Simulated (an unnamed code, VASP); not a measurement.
# Cross-check of Te2Mo between VASP and the unnamed code, part 2 of 2

Aim: how closely do two programs agree when they are given the same cell, functional and k mesh? The cell is taken from a series of runs on this material, whose earlier steps may have relaxed, scaled, displaced or heated it; both programs get it as it stands.

VASP 6.6.1 and the unnamed code.

So far: Starting point; VASP: single point, r2SCAN.

**3. The unnamed code: single point, r2SCAN**

Level of this step: the unnamed code beside VASP: Kohn-Sham DFT, plane waves, r2SCAN (unnamed code).

The unnamed code runs on its default PAW (the set named soft_2) files.

The same cell, functional and mesh now go to the unnamed code, which takes its cutoff from its data sets.

Contents of input.yaml:

```yaml
crystal:
  lattice:
    - [3.4364759577, 0.0, 0.0]
    - [-1.7182379789, 2.9760754789, 0.0]
    - [0.0, 0.0, 70.5]
  atoms:
    - { symbol: Te, position: [0.3333333333, 0.6666666667, 0.3323886752] }
    - { symbol: Mo, position: [0.6666666667, 0.3333333333, 0.3581347587] }
    - { symbol: Te, position: [0.3333333333, 0.6666666667, 0.3839389242] }
    - { symbol: Te, position: [0.6666666667, 0.3333333333, 0.4270085572] }
    - { symbol: Mo, position: [0.3333333333, 0.6666666667, 0.4527494713] }
    - { symbol: Te, position: [0.6666666667, 0.3333333333, 0.4784922028] }
    - { symbol: Te, position: [0.3333333333, 0.6666666667, 0.5215077972] }
    - { symbol: Mo, position: [0.6666666667, 0.3333333333, 0.5472505287] }
    - { symbol: Te, position: [0.3333333333, 0.6666666667, 0.5729914428] }
    - { symbol: Te, position: [0.6666666667, 0.3333333333, 0.6160610758] }
    - { symbol: Mo, position: [0.3333333333, 0.6666666667, 0.6418652413] }
    - { symbol: Te, position: [0.6666666667, 0.3333333333, 0.6676113248] }
  periodic: [true, true, false]
kpoints:
  mp_grid: { grid: [6, 6, 1] }
  band_path:
    path:
      - [0.0, 0.0, 0.0]
      - [0.5, 0.0, 0.0]
      - [0.3333333333, 0.3333333333, 0.0]
      - [0.0833333333, 0.0, 0.0]
      - [0.2222222222, 0.2222222222, 0.0]
    npoints: 1
hamiltonian:
  xc: r2scan
scf:
  occupations: { method: fixed }
  n_extra_bands: 8
output:
  eigenvalues: true
  forces: true
  stress: true
```

Command:

```sh
dft run input.yaml --threads 32 --pin off --max-ram 129024MiB --backend cuda --devices 1 --max-vram 157GiB --events-out ev --progress --plain --runs-dir out
```

Numbers of over 12 decimals in the logs are rounded to 6 here.

Output:

```text
scf.n_extra_bands = 8 over 92 filled bands (N_el = 184.0): the run solves 100 bands
GPUs: using 1 of 1 available (devices: 1).
Engine: dft, aarch64-unknown-linux-gnu
Pseudopotentials: kind: paw
Pseudopotential: Te, paw, valence charge 16, recommended cutoff 500 eV (meta_gga), Te.paw
Pseudopotential: Mo, paw, valence charge 14, recommended cutoff 500 eV (meta_gga), Mo.paw
Functional definition: r2SCAN
  parameter k0 = 0.174
  parameter k1 = 0.065
  parameter a1 = 4.9479
  exchange = r2scan_x(k0 = k0, k1 = k1, a1 = a1)
  correlation = r2scan_c
device memory: the entry about to start is reckoned to put 12.4 GiB on a device that reports 182.5 GiB free (of which the cap on the GPU budget leaves the run 157.0 GiB)
GPU FFT provider: cuFFT
GPU libraries: cuBLAS 13.8.1, cuFFT 12.4.0, cuSOLVER 12.3.2
GPU matrix products: emulated (plane waves: as basis.precision tells), large ones in fixed point in workspaces of 1.00 GiB
Crystal: 12 atoms, lattice volume = 721.018 Å³
Basis set: ecut = 500 eV, 18401 PW (Γ), exchange–correlation on 108×108×2160 points (64 copies of the dense FFT grid, shifted against one another)
Bands: 100, of which v1, the nominal top of the filled ones, is band 92 counted from 1 (91 counted from 0)
Symmetry: 12 space group operations
Space group: P-3m1 (ITA 164), of the structure as read, at distance tolerance 9.0e-5 Å
k-points: 7 of 36
Non-local potential: Te, projectors of the file, l = 0: 2, l = 1: 2, l = 2: 2, l = 3: 2
Non-local potential: Mo, projectors of the file, l = 0: 3, l = 1: 2, l = 2: 2, l = 3: 1
PAW form: soft (Blöchl's): semilocal exchange-correlation on the pseudo side does not see the compensation charge
PAW frozen core: Te, regenerated for the run's functional (the file was generated under x = pbe(κ = 0.804, μ = 0.219515), c = pbe(β = 0.066725))
PAW frozen core: Mo, regenerated for the run's functional (the file was generated under x = pbe(κ = 0.804, μ = 0.219515), c = pbe(β = 0.066725))
PAW one-centre angular grid: Te, 590 points (default); XC on 160 Gauss nodes
PAW one-centre angular grid: Mo, 590 points (default); XC on 160 Gauss nodes
Initial density: superposition of atomic densities (neutral atoms: chi_scale 0, normalization atom), corrected by the library's trained network
Initial wavefunctions: pseudopotential atomic-orbital guess
GPU buffer pool allocated for 393660 grid points (all kernels)
GPU transforms: local potential: pruned to the plane-wave sphere, on 25×25×540; band sums: pruned to the plane-wave sphere, on 27×27×540
Functional: x = r2scan, c = r2scan; τ floored in thin density (d = 2e-4 eV/Å³)
SCF iter   1: F=—  HF=-75831.527257 eV  |F-HF|=—  |Δ(HF+E_count)|=         —  Δρ=5.47e-3  dr2=4.60e-1  dr2_τ=7.52e-2  ethr=1.77e-3  ⟨swp⟩=7.0  Hψ=3359  notcnv=0  defer=33
preconditioner: auto → Resta (q_TF=auto, 2.173 Å⁻¹)  ε∞=4.0  [insulator: Δε(μ)=0.714 eV  Ē_g=6.783 eV  n_scr=114 (ndim 8)  ℏωp=11.7 eV  f_vac=0.611  ε∞_Penn≈4.0  vacuum switching on, ρ_ref=3.3e-3 e/Å³]
SCF iter   2: F=—  HF=-75831.693939 eV  |F-HF|=—  |Δ(HF+E_count)|=   1.67e-1  Δρ=3.71e-3  dr2=3.31e-1  dr2_τ=2.85e-2  ethr=2.50e-4  ⟨swp⟩=4.1  Hψ=1387  notcnv=0  defer=40
SCF iter   3: F=—  HF=-75831.670557 eV  |F-HF|=—  |Δ(HF+E_count)|=   2.34e-2  Δρ=1.96e-3  dr2=1.17e-2  dr2_τ=5.99e-4  ethr=1.80e-4  ⟨swp⟩=4.6  Hψ=1066  notcnv=0  defer=39
SCF iter   4: F=—  HF=-75831.684367 eV  |F-HF|=—  |Δ(HF+E_count)|=   1.38e-2  Δρ=8.09e-4  dr2=1.89e-2  dr2_τ=5.28e-4  ethr=6.34e-6  ⟨swp⟩=5.9  Hψ=2099  notcnv=0  defer=41
SCF iter   5: F=—  HF=-75831.684873 eV  |F-HF|=—  |Δ(HF+E_count)|=   5.06e-4  Δρ=1.71e-4  dr2=8.31e-4  dr2_τ=4.93e-5  ethr=6.34e-6  ⟨swp⟩=4.6  Hψ=959  notcnv=0  defer=41
SCF iter   6: F=—  HF=-75831.684720 eV  |F-HF|=—  |Δ(HF+E_count)|=   1.54e-4  Δρ=6.04e-5  dr2=1.51e-4  dr2_τ=4.15e-6  ethr=4.51e-7  ⟨swp⟩=3.6  Hψ=1315  notcnv=0  defer=41
SCF iter   7: F=—  HF=-75831.684547 eV  |F-HF|=—  |Δ(HF+E_count)|=   1.72e-4  Δρ=3.51e-5  dr2=2.90e-5  dr2_τ=1.19e-6  ethr=8.19e-8  ⟨swp⟩=3.4  Hψ=1134  notcnv=0  defer=41
SCF iter   8: F=—  HF=-75831.685513 eV  |F-HF|=—  |Δ(HF+E_count)|=   9.66e-4  Δρ=1.56e-5  dr2=2.18e-6  dr2_τ=4.45e-8  ethr=1.57e-8  ⟨swp⟩=3.4  Hψ=1120  notcnv=0  defer=41
SCF iter   9: F=—  HF=-75831.685516 eV  |F-HF|=—  |Δ(HF+E_count)|=   2.75e-6  Δρ=5.62e-6  dr2=1.00e-6  dr2_τ=2.28e-8  ethr=1.18e-9  ⟨swp⟩=4.1  Hψ=1596  notcnv=0  defer=39
SCF iter  10: F=—  HF=-75831.685516 eV  |F-HF|=—  |Δ(HF+E_count)|=   3.06e-7  Δρ=3.78e-6  dr2=5.67e-7  dr2_τ=1.71e-8  ethr=5.44e-10  ⟨swp⟩=2.6  Hψ=1021  notcnv=0  defer=39
SCF iter  11: F=-75831.685516 eV  HF=-75831.685516 eV  |F-HF|=3.74e-8  |Δ(HF+E_count)|=   2.98e-8  Δρ=1.05e-6  dr2=2.34e-8  dr2_τ=4.89e-10  ethr=5.43e-11  ⟨swp⟩=17.9  Hψ=5564  notcnv=0
SCF 1 converged in 11 iterations: F = -75831.685516 eV  dr2 = 2.34e-8
  greatest PAW one-centre occupation: 0.997 electrons in one spin orbital (limit 2), on the Te atom at site 6 (counted from 0), in its partial waves of l = 2
device memory: the entry about to start is reckoned to put 5.4 GiB on a device that reports 182.5 GiB free (of which the cap on the GPU budget leaves the run 157.0 GiB)
NSCF: frozen V_eff on 5 k-points
SCF converged after 11 iterations
Free energy (F): -75831.685516 eV
Harris-Foulkes:  -75831.685516 eV  (|F-HF|=3.74e-8)
Internal energy: -75831.685516 eV  (E = F + TS)
E sigma→0 (E₀):  -75831.685516 eV
Fermi energy:    -4.646239 eV
--- Per-component energies (eV) ---
  E_band       = -5608.984828
  E_kinetic    = 3227.355549
  E_local      = -2657668.400158  (includes V_loc(G=0)·N_el)
  E_nonlocal   = -1906.257068
  E_hartree    = 1328131.323647
  E_xc         = -1644.577132
  E_vxc        = -1930.749005  (∫ρ·V_xc dr)
  E_paw        = -50365.251058  (= ΣΔE_a)
  E_vpaw       = -3715.929728  (= ΣTr[D̂ρ^β])
  E_aug_tail   = -0.000248  (compensation charges beyond the density's cutoff)
  E_vtau       = 122.519912  (kinetic-family band-sum trace: ∫τ·v_τ [+ j·A + Jᵃ·Aᵃ] dr)
  E_ewald      = 1304392.726922
  E_core_change = 1.394029  (= ΣΔE_core)
  E_smearing   = -0.000000  (= −TS)
  E_closure    = -0.000000  (closes the sum)
  Σ components = -75831.685516   (vs F -75831.685516, Δ=0.00e0)
--- Forces (eV/Å), atoms counted from 1 ---
  atom   1  Te     0.00000000    -0.00000000    -0.28883246
  atom   2  Mo    -0.00000000     0.00000000    -0.09190713
  atom   3  Te     0.00000000    -0.00000000    -0.14115849
  atom   4  Te     0.00000000     0.00000000     0.10185798
  atom   5  Mo     0.00000000    -0.00000000    -0.00417196
  atom   6  Te    -0.00000000     0.00000000    -0.11124895
  atom   7  Te    -0.00000000    -0.00000000     0.11124895
  atom   8  Mo    -0.00000000     0.00000000     0.00417196
  atom   9  Te     0.00000000    -0.00000000    -0.10185798
  atom  10  Te    -0.00000000     0.00000000     0.14115849
  atom  11  Mo     0.00000000    -0.00000000     0.09190713
  atom  12  Te    -0.00000000     0.00000000     0.28883246
  max |Σ_I F_I| component: 2.31e-18 eV/Å
--- 2D stress c σ (N/m, compression-positive) ---
       22.069075       0.000000       0.000000
        0.000000      22.069075       0.000000
        0.000000       0.000000       0.000000
  P = ½ c Tr σ = 22.0691 N/m
--- Band table (eV; the first three rows and the last of 7) ---
[... rows of the band table ...]
```

The job ended after 2.4 s (1 × NVIDIA GB200 with 32 threads of Arm Neoverse V2, shared host; peak memory 2.2 GiB).

The column dr2 measures how far the density is from self-consistency, as an energy; F and HF (Harris–Foulkes) agree once it is small.

**4. Side by side**

Known differences besides the potentials themselves: VASP keeps PBE cores, the unnamed code makes them for the functional; fixed occupations in the unnamed code, narrow Gaussian smearing in VASP; the unnamed code cuts the interaction across the vacuum, VASP repeats the sheet with a dipole correction; the data sets differ in valence electrons: 184 a cell in the unnamed code, 104 in VASP; the data sets hold 184 valence electrons in the unnamed code (default PAW (the set named soft_2) files) and 104 in VASP; the cutoff is 500 eV in the unnamed code and 440 eV in VASP. Total energies have different zeros and are not compared.

Both answers:

```csv
quantity,unnamed code,VASP,difference
gap on the k mesh (eV),0.764,0.758,+0.006
```

Forces on 7 of the 12 atoms, those with the largest forces and the largest differences (eV/Å; atoms numbered as in POSCAR):

```csv
atom,"unnamed code x, y, z","VASP x, y, z"
Te1,"0.000, 0.000, -0.289","0.000, 0.000, -0.315"
Te2,"0.000, 0.000, -0.141","0.000, 0.000, -0.113"
Te3,"0.000, 0.000, 0.102","0.000, 0.000, 0.074"
Te4,"0.000, 0.000, -0.111","0.000, 0.000, -0.082"
Te5,"0.000, 0.000, 0.111","0.000, 0.000, 0.082"
Te7,"0.000, 0.000, 0.141","0.000, 0.000, 0.113"
Te8,"0.000, 0.000, 0.289","0.000, 0.000, 0.315"
```

The forces differ by 13 meV/Å r.m.s., which is 15.4 % of the r.m.s. force of 0.09 eV/Å (both taken over all components). A gap on the mesh is an upper bound, since the band edges may lie between its points.

**5. Results**

| Quantity | Value |
| --- | --- |
| r.m.s. force difference (single point, r2SCAN) | 13 meV/Å |

The r.m.s. force difference is 13 meV/Å (single point, r2SCAN), beyond the 12 meV/Å picked in this series as the mark of a large difference. What causes the difference of the single point, r2SCAN pair stays open here. Such differences can come from data sets, numerical settings and the points named under the comparisons, not from the functional's error against experiment.

[Lines on the potential files, build, host, timing and source positions are cut from VASP's logs without a mark.]

[Logs are printed without paths, hosts, clocks, repeated set-up lines and the standing remarks that a program may print on its own settings, such as how far it seeks lower states.]

[Hosts, paths, dates, database ids (printed as entryN), source tags and the programs' standing remarks are cut or masked in the printed files.]
